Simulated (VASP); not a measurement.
# LuVO4 (I4_1/amd) in VASP: electric field gradients with r2SCAN

Aim: the electric field gradients of LuVO4 with r2SCAN.

Program: VASP 6.6.1. These are calculated values, not measurements. Logs are shortened: lines on timing, memory, paths and dates and some standing lists are left out, and cuts for length are marked.

### Step 1. The cell of the first run

It takes space group I4_1/amd (No. 141, tetragonal). Conventional cell: a = 7.037 Å, b = 7.037 Å, c = 6.272 Å, α = 90.00°, β = 90.00°, γ = 90.00°. Lu (site symmetry -4m2) has 8 O at 2.25 to 2.43 Å within 3.0 Å. Within 2.3 Å of V (site symmetry -4m2) lie 4 O at 1.72 Å. O (site symmetry m) has 1 V at 1.72 Å and 1 Lu at 2.25 Å within 2.3 Å.

### Step 2. Electric field gradients, r2SCAN

POSCAR reads:

```
LuVO4
1.0
   -3.5183500000      3.5183500000      3.1359000000
    3.5183500000     -3.5183500000      3.1359000000
    3.5183500000      3.5183500000     -3.1359000000
Lu V O
2 2 8
Direct
    0.7500000000      0.2500000000      0.5000000000
    0.0000000000      0.0000000000      0.0000000000
    0.5000000000      0.5000000000      0.0000000000
    0.2500000000      0.7500000000      0.5000000000
    0.5127350757      0.3252199556      0.1875151201
    0.0752199556      0.3877048356      0.3124848799
    0.1377048356      0.3252199556      0.8124848799
    0.0752199556      0.7627350757      0.6875151201
    0.2372649243      0.9247800444      0.3124848799
    0.6747800444      0.4872649243      0.8124848799
    0.6122951644      0.9247800444      0.6875151201
    0.6747800444      0.8622951644      0.1875151201
```

INCAR.step1 reads:

```
SYSTEM = LuVO4
ALGO = Normal ; EDIFF = 1E-4
ENCUT = 520 ; GGA = PE
ISMEAR = -1 ; LASPH = .True.
LCHARG = .False. ; LREAL = .False.
LWAVE = .True. ; NBANDS = 74
NELM = 100 ; PREC = Accurate
SIGMA = 0.02
```

INCAR.step2 reads:

```
SYSTEM = LuVO4
ALGO = Normal ; EDIFF = 1E-8
ENCUT = 520 ; ISIF = 2
ISMEAR = -1 ; ISTART = 1
LASPH = .True. ; LCHARG = .False.
LEFG = .True. ; LMIXTAU = .True.
LREAL = .False. ; LWAVE = .False.
METAGGA = R2SCAN ; NBANDS = 74
NELM = 100 ; PREC = Accurate
SIGMA = 0.02
```

KPOINTS reads:

```
k-points
0
Gamma
  5 5 5
  0 0 0
```

Potentials or basis: VASP PAW PBE potentials, release 64 (Lu, V_sv, O).

Command:

```console
$ cat potpaw_PBE.64/Lu/POTCAR potpaw_PBE.64/V_sv/POTCAR potpaw_PBE.64/O/POTCAR > POTCAR
$ cp INCAR.step1 INCAR
$ mpirun -np 1 vasp_std > vasp.out
$ cp INCAR.step2 INCAR
$ mpirun -np 1 vasp_std > vasp.out
```

OUTCAR:

```text
SYSTEM = LuVO4
   EDIFF = 1E-8
   ENCUT = 520
   ISIF = 2
   ISMEAR = -1
   ISTART = 1
   LASPH = .True.
   LREAL = .False.
   METAGGA = R2SCAN
   NELM = 100
   PREC = Accurate

 ion  position               nearest neighbor table
   1  0.750  0.250  0.500-   5 2.25  10 2.25   7 2.25  12 2.25   8 2.43   9 2.43   6 2.43  11 2.43
                             4 3.14   4 3.14
   2  0.000  0.000  0.000-   8 2.25   9 2.25   6 2.25  11 2.25   5 2.43  10 2.43  12 2.43   7 2.43
                             3 3.14   3 3.14
   3  0.500  0.500  0.000-   7 1.72  12 1.72  10 1.72   5 1.72   2 3.14   2 3.14
   4  0.250  0.750  0.500-   6 1.72  11 1.72   9 1.72   8 1.72   1 3.14   1 3.14
   5  0.513  0.325  0.188-   3 1.72   1 2.25   2 2.43
   6  0.075  0.388  0.312-   4 1.72   2 2.25   1 2.43
   7  0.138  0.325  0.812-   3 1.72   1 2.25   2 2.43
   8  0.075  0.763  0.688-   4 1.72   2 2.25   1 2.43
   9  0.237  0.925  0.312-   4 1.72   2 2.25   1 2.43
  10  0.675  0.487  0.812-   3 1.72   1 2.25   2 2.43
  11  0.612  0.925  0.688-   4 1.72   2 2.25   1 2.43
  12  0.675  0.862  0.188-   3 1.72   1 2.25   2 2.43

  LATTYP: Found a body centered tetragonal cell.
 ALAT       =     7.0367000000
 C/A-ratio  =     0.8912984780

  Lattice vectors:

 A1 = (  -3.5183500000,   3.5183500000,   3.1359000000)
 A2 = (   3.5183500000,  -3.5183500000,   3.1359000000)
 A3 = (   3.5183500000,   3.5183500000,  -3.1359000000)

Analysis of symmetry for initial positions (statically):
=====================================================================
 Subroutine PRICEL returns:
 Original cell was already a primitive cell.

 Routine SETGRP: Setting up the symmetry group for a
 body centered tetragonal supercell.

 Subroutine GETGRP returns: Found 16 space group operations
 (whereof  8 operations were pure point group operations)
 out of a pool of 16 trial point group operations.

The static configuration has the point symmetry D_2d.
 The point group associated with its full space group is D_4h.

Analysis of symmetry for dynamics (positions and initial velocities):
=====================================================================
 Subroutine PRICEL returns:
 Original cell was already a primitive cell.

 Routine SETGRP: Setting up the symmetry group for a
 body centered tetragonal supercell.

 Subroutine GETGRP returns: Found 16 space group operations
 (whereof  8 operations were pure point group operations)
 out of a pool of 16 trial point group operations.

The dynamic configuration has the point symmetry D_2d.
 The point group associated with its full space group is D_4h.

 Subroutine INISYM returns: Found 16 space group operations
 (whereof  8 operations are pure point group operations),
 and found     1 'primitive' translations

----------------------------------------------------------------------------------------

                                     Primitive cell

  volume of cell :     155.2745

  direct lattice vectors                    reciprocal lattice vectors
    -3.518350000  3.518350000  3.135900000     0.000000000  0.142112070  0.159443860
     3.518350000 -3.518350000  3.135900000     0.142112070  0.000000000  0.159443860
     3.518350000  3.518350000 -3.135900000     0.142112070  0.142112070  0.000000000

  length of vectors
     5.881448993  5.881448993  5.881448993     0.213584140  0.213584140  0.200976816

  position of ions in fractional coordinates (direct lattice)
     0.750000000  0.250000000  0.500000000
     0.000000000  0.000000000  0.000000000
     0.500000000  0.500000000  0.000000000
     0.250000000  0.750000000  0.500000000
     0.512735076  0.325219956  0.187515120
     0.075219956  0.387704836  0.312484880
     0.137704836  0.325219956  0.812484880
     0.075219956  0.762735076  0.687515120
     0.237264924  0.924780044  0.312484880
     0.674780044  0.487264924  0.812484880
     0.612295164  0.924780044  0.687515120
     0.674780044  0.862295164  0.187515120

  ion indices of the primitive-cell ions
   primitive index   ion index
                 1           1
                 2           2
                 3           3
                 4           4
                 5           5
                 6           6
                 7           7
                 8           8
                 9           9
                10          10
                11          11
                12          12

----------------------------------------------------------------------------------------

 KPOINTS: k-points
[... 62 lines left out ...]
   LREAL  =      F    real-space projection
   EDIFFG = 0.1E-06   stopping-criterion for IOM
   NSW    =      0    number of steps for IOM
   IBRION =     -1    ionic relax: 0-MD 1-quasi-New 2-CG
   NFREE  =      0    steps in history (QN), initial steepest desc. (CG)
   ISIF   =      2    stress and relaxation
   ISYM   =      2    0-nonsym 1-usesym 2-fastsym
   POTIM  = 0.5000    time-step for ionic-motion
   TEBEG  =    0.0;   TEEND  =   0.0 temperature during run
   PSTRESS=    0.0 pullay stress
   NELECT =     124.0000    total number of electrons
   NUPDOWN=      -1.0000    fix difference up-down
   EMIN   =  10.00;   EMAX   =-10.00  energy-range for DOS
   EFERMI =   0.00;   METHOD = LEGACY
   ISMEAR =    -1;   SIGMA  =   0.02  broadening in eV -4-tet -1-fermi 0-gaus
   EFERMI_NEDOS =   21; number of points for ismear=-14 and -15
   IALGO  =     38    algorithm
   IMIX   =      4    mixing-type and parameters
     AMIX     =   0.40;   BMIX     =  1.00
     AMIX_MAG =   1.60;   BMIX_MAG =  1.00
  volume/ion in A,a.u.               =      12.94        87.32
  Fermi-wavevector in a.u.,A,eV,Ry     =   1.518851  2.870213 31.387412  2.306910
  Thomas-Fermi vector in A             =   2.627916
   LORBIT       =      0    0 simple, 1 ext, 2 COOP (PROOUT), +10 PAW based schemes
   METAGGA = R2SCAN    functional components
   LHFCALC =     F    Hartree Fock is set to
   AEXX    =    0.0000 exact exchange contribution
   IVDW    =     0    specifies the selected vdW correction
   LEPSILON=     F    determine dielectric tensor
   LRPA    =     F    only Hartree local field effects (RPA)
 non-spin polarized calculation
  energy-cutoff  :      520.00
  volume of cell :      155.27
 maximum number of plane-waves:      4207
 NGX is ok and might be reduce to    48
   NGX = 21   NGY = 21   NGZ = 21

 number of electron     123.9999986 magnetization

 Free energy of the ion-electron system (eV)
  ---------------------------------------------------
  ext. energy  EPLUGINS =         0.00000000
  ---------------------------------------------------
  free energy    TOTEN  =      -191.19597873 eV

  energy without entropy =     -191.19597873  energy(sigma->0) =     -191.19597873

 E-fermi :   1.1700     XC(G=0): -11.3949

 val. band max:        0.6715037312   @ k =   0.0000   0.0000   0.0000
 cond. band min:       3.9141318556   @ k =   0.0000   0.0000   0.0000
 fundamental gap:      3.2426281244
 Fermi energy:         1.1700066407

 k-point     1 :       0.0000    0.0000    0.0000
  band No.  band energies     occupation
      1     -65.4940      2.00000
      2     -65.4934      2.00000
      3     -53.9348      2.00000
      4     -53.9289      2.00000
      5     -38.4460      2.00000
      6     -38.4457      2.00000
[... 1375 lines left out ...]
     73       8.8551      0.00000
     74       9.0712      0.00000

------------------------ aborting loop because EDIFF is reached ----------------------------------------

  FORCE on cell =-STRESS in cart. coord.  units (eV):
  Direction    XX          YY          ZZ          XY          YZ          ZX
  --------------------------------------------------------------------------------------
  -------------------------------------------------------------------------------------
  Total       -1.1517343     -1.1517343     -2.4550546      0.0000000     -0.0000000      0.0000000
  in kB      -11.8839992    -11.8839992    -25.3321159      0.0000000     -0.0000000      0.0000000
  external PRESSURE =     -16.3667048 kB  Pullay stress =       0.0000000 kB

 VOLUME and BASIS-vectors are now :
 -----------------------------------------------------------------------------
  energy-cutoff  :      520.00
  volume of cell :      155.27
      direct lattice vectors                 reciprocal lattice vectors
    -3.518350000  3.518350000  3.135900000     0.000000000  0.142112070  0.159443860
     3.518350000 -3.518350000  3.135900000     0.142112070  0.000000000  0.159443860
     3.518350000  3.518350000 -3.135900000     0.142112070  0.142112070  0.000000000

 POSITION                                       TOTAL-FORCE (eV/Angst)
 -----------------------------------------------------------------------------------
      0.00000      3.51835      1.56795        -0.000000     -0.000000      0.000000
      0.00000      0.00000      0.00000        -0.000000     -0.000000      0.000000
      0.00000      0.00000      3.13590        -0.000000     -0.000000      0.000000
      3.51835      0.00000      1.56795        -0.000000     -0.000000      0.000000
     -0.00000      1.31949      2.03971        -0.000000     -0.140251      0.049353
      2.19886     -0.00000      0.47176         0.140251     -0.000000      0.049353
      3.51835      2.19886     -1.09619        -0.000000      0.140251      0.049353
      4.83784      0.00000      0.47176        -0.140251     -0.000000      0.049353
      3.51835     -1.31949      2.66414        -0.000000      0.140251     -0.049353
      2.19886      3.51835      1.09619         0.140251      0.000000     -0.049353
      3.51835      1.31949      2.66414        -0.000000     -0.140251     -0.049353
      1.31949      0.00000      4.23209        -0.140251      0.000000     -0.049353
 -----------------------------------------------------------------------------------
    total drift:                                0.000000      0.000000     -0.000000

  FREE ENERGIE OF THE ION-ELECTRON SYSTEM (eV)
  ---------------------------------------------------
  free  energy   TOTEN  =      -191.1959787264 eV

  energy  without entropy=     -191.1959787264  energy(sigma->0) =     -191.19597873

 Electric field gradients (V/A^2)
---------------------------------------------------------------------
 ion       V_xx      V_yy      V_zz      V_xy      V_xz      V_yz
---------------------------------------------------------------------
   1     -78.545   -78.545   157.091     0.000     0.000     0.000
   2     -78.545   -78.545   157.091     0.000     0.000     0.000
   3      18.784    18.784   -37.568    -0.002    -0.002    -0.002
   4      18.784    18.784   -37.568    -0.002    -0.002    -0.002
   5     -18.051     7.648    10.403     0.002     0.002   -10.090
   6       7.648   -18.051    10.403     0.002    10.094     0.002
   7     -18.051     7.648    10.403     0.002     0.002    10.094
   8       7.648   -18.051    10.403     0.002   -10.090     0.002
   9     -18.051     7.648    10.403     0.002     0.002   -10.090
  10       7.648   -18.051    10.403     0.002   -10.090     0.002
  11     -18.051     7.648    10.403     0.002     0.002    10.094
  12       7.648   -18.051    10.403     0.002    10.094     0.002
---------------------------------------------------------------------

 Electric field gradients after diagonalization (V/A^2)
 (convention: |V_zz| > |V_xx| > |V_yy|)
----------------------------------------------------------------------
 ion       V_xx      V_yy      V_zz     asymmetry (V_yy - V_xx)/ V_zz
----------------------------------------------------------------------
   1     -78.546   -78.545   157.091       0.000
   2     -78.546   -78.545   157.091       0.000
   3      18.786    18.782   -37.568       0.000
   4      18.786    18.782   -37.568       0.000
   5     -18.051    -1.158    19.209       0.879
   6     -18.051    -1.162    19.213       0.879
   7     -18.051    -1.162    19.213       0.879
   8     -18.051    -1.158    19.209       0.879
   9     -18.051    -1.158    19.209       0.879
  10     -18.051    -1.158    19.209       0.879
  11     -18.051    -1.162    19.213       0.879
  12     -18.051    -1.162    19.213       0.879
----------------------------------------------------------------------

           NMR quadrupolar parameters

 Cq : quadrupolar parameter    Cq=e*Q*V_zz/h
 eta: asymmetry parameters     (V_yy - V_xx)/ V_zz
 Q  : nuclear electric quadrupole moment in mb (millibarn)
----------------------------------------------------------------------
 ion       Cq(MHz)       eta       Q (mb)
----------------------------------------------------------------------
   1       0.380       0.000       1.000
   2       0.380       0.000       1.000
   3      -0.091       0.000       1.000
   4      -0.091       0.000       1.000
   5       0.046       0.879       1.000
   6       0.046       0.879       1.000
   7       0.046       0.879       1.000
   8       0.046       0.879       1.000
   9       0.046       0.879       1.000
  10       0.046       0.879       1.000
  11       0.046       0.879       1.000
  12       0.046       0.879       1.000
----------------------------------------------------------------------
```

Wall time 29 min (1 thread of Intel Xeon Platinum 8375C at 2.90GHz (Ice Lake), shared host); peak memory 0.47 GiB.

What came out:

```
Free energy                             : -191.1960 eV
Pressure                                : -1.6 GPa
Largest force                           : 0.149 eV/Å
Band gap on the k mesh                  : 3.24 eV
Largest electric field gradient by atom : Lu +157.1; V -37.6; O +19.2 V/Å²
```

Forces on the atoms (eV/Å):
```
Lu   0.000  0.000  0.000
Lu   0.000  0.000  0.000
V    0.000  0.000  0.000
V    0.000  0.000  0.000
O    0.000 -0.140  0.049
O    0.140  0.000  0.049
O    0.000  0.140  0.049
O   -0.140  0.000  0.049
O    0.000  0.140 -0.049
O    0.140  0.000 -0.049
O    0.000 -0.140 -0.049
O   -0.140  0.000 -0.049
```

Electric field gradients, principal values (V/Å²):
| atom | least | middle | greatest (by size) |
| --- | --- | --- | --- |
| 1 Lu | -78.545 | -78.546 | 157.091 |
| 2 Lu | -78.545 | -78.546 | 157.091 |
| 3 V | 18.782 | 18.786 | -37.568 |
| 4 V | 18.782 | 18.786 | -37.568 |
| 5 O | -1.158 | -18.051 | 19.209 |
| 6 O | -1.162 | -18.051 | 19.213 |
| 7 O | -1.162 | -18.051 | 19.213 |
| 8 O | -1.158 | -18.051 | 19.209 |
| 9 O | -1.158 | -18.051 | 19.209 |
| 10 O | -1.158 | -18.051 | 19.209 |
| 11 O | -1.162 | -18.051 | 19.213 |
| 12 O | -1.162 | -18.051 | 19.213 |

Caveat: without QUAD_EFG the Cq values of the log hold for a quadrupole moment of 1 mb, not for the nuclei; the PAW data sets were made with another functional, which shifts forces and pressure a little; spin-orbit coupling is left out, which moves the levels of the heavy elements.
